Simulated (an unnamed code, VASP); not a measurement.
# Si: VASP beside the unnamed code

```xyz
2
Lattice="0.0000 2.8345 2.3628 2.8345 0.0000 2.3628 2.8345 2.8345 0.0000" Properties=species:S:1:pos:R:3 pbc="T T T"
Si    2.8345    2.8345    2.3628
Si    4.2517    4.2517    3.5442
```

Alike in both runs: task single point; functional PBE; k mesh 10 × 10 × 10; occupations gaussian, width 0.05 eV; no spin polarisation.

```csv
,VASP,unnamed code
version,VASP 6.6.1,unnamed code
potentials or method,"VASP PAW PBE potentials, release 64 (Si), cutoff 520 eV","scalar-relativistic, plane waves, PAW"
valence electrons in the cell,8,8
```

|  | VASP | unnamed code | unnamed code less VASP |
| --- | --- | --- | --- |
| gap on the k mesh at the Fermi level (eV) | none | none | - |
| pressure (GPa) | 5.8 | 5.9 | +0.09 |
| traceless stress, the component that is largest in VASP (GPa) | 6.54 | 6.50 | -0.035 |

A gap of «none» marks a metal or a gap that the smearing closes.

How long it took:

- unnamed code: 2.1 s of wall time on 1 thread of an Arm Neoverse V1, started by `dft run input.yaml --threads 1 --pin off --max-ram 2048MiB --backend cpu --events-out ev --progress --plain --runs-dir out`.

Each time is that of a single run on a shared host, so it is rough. A time includes anything else that the run computed. The unnamed code was a development build. These times show the scale of the cost.
